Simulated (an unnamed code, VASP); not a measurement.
# One calculation of Rb2Pd, two programs

The input INCAR:

```
ALGO = Normal
EDIFF = 1E-6
ENCUT = 520
GGA = PS
ISIF = 2
ISMEAR = 0
LASPH = T
LCHARG = F
LREAL = F
LWAVE = F
NBANDS = 21
NELM = 60
PREC = Accurate
SIGMA = 0.05
```

File KPOINTS:

```
k-points
0
Gamma
  6 6 6
```

Contents of POSCAR:

```
Rb2Pd
1.0
    0.0000000000      4.6832914123      3.3879129366
    3.8861354273      0.0000000000      3.3879129366
    3.8861354273      4.6832914123      0.0000000000
Rb Pd
2 1
Direct
    0.2500000000      0.2500000000      0.2500000000
    0.7500000000      0.7500000000      0.7500000000
    0.0000000000      0.0000000000      0.0000000000
```

Input for the unnamed code:

```yaml
crystal:
  lattice:
    - [0.0, 4.6832914123, 3.3879129366]
    - [3.8861354273, 0.0, 3.3879129366]
    - [3.8861354273, 4.6832914123, 0.0]
  atoms:
    - { symbol: Rb, position: [0.25, 0.25, 0.25] }
    - { symbol: Rb, position: [0.75, 0.75, 0.75] }
    - { symbol: Pd, position: [0.0, 0.0, 0.0] }
basis:
  ecutwfc: 420
kpoints:
  mp_grid: { grid: [6, 6, 6] }
hamiltonian:
  xc: pbesol
  pseudopotentials: { kind: paw }
scf:
  occupations: { method: gaussian, width: 0.05 }
output:
  forces: true
  stress: true
  eigenvalues: true
```

Change from the starting cell: strain +e along x and -e along y -0.1000, strain +e along z and -e/2 along x and y -0.1500.

Alike in both runs: task single point; functional PBEsol; k mesh 6 × 6 × 6; occupations gaussian, width 0.05 eV; no spin polarisation.

|  | VASP | unnamed code |
| --- | --- | --- |
| version | VASP 6.6.1 | unnamed code |
| potentials or method | VASP PAW PBE potentials, release 64 (Rb_sv, Pd), cutoff 520 eV | scalar-relativistic, plane waves, PAW |
| valence electrons in the cell | 28 | 36 |

VASP gave:

| Property | Result |
| --- | --- |
| gap on the k mesh at the Fermi level (eV) | 0.08 |
| least direct gap on the mesh (eV) | 0.53 |
| pressure (GPa) | 0.1 |
| traceless stress, the component that is largest in VASP (GPa) | -3.55 |

Estimate the unnamed code's values.

gap on the k mesh at the Fermi level (eV): 0.08; least direct gap on the mesh (eV): 0.53; pressure (GPa): 0.1; traceless stress, the component that is largest in VASP (GPa): -3.54.

VASP's potentials were made for PBE, not for PBEsol. VASP's potentials hold 28 valence electrons a cell and the unnamed code's 36, so a difference there can come from the potentials and not from the codes.

Cost of the runs:

|  | unnamed code | VASP |
| --- | --- | --- |
| wall time | 12 s | not given |
| run on | 1 thread | 1 core |
| processor | Arm Neoverse N1 | AMD EPYC 7R13 (Zen 3) |
| launch command | `dft run input.yaml --threads 1 --pin off --max-ram 2048MiB --backend cpu --events-out ev --progress --plain --runs-dir out` | `mpirun -np 1 vasp_std > vasp.out` |

Each time is that of a single run on a shared host, so it is rough. A run may also have computed things that aren't shown. The unnamed code was a development build. These times show the scale of the cost.
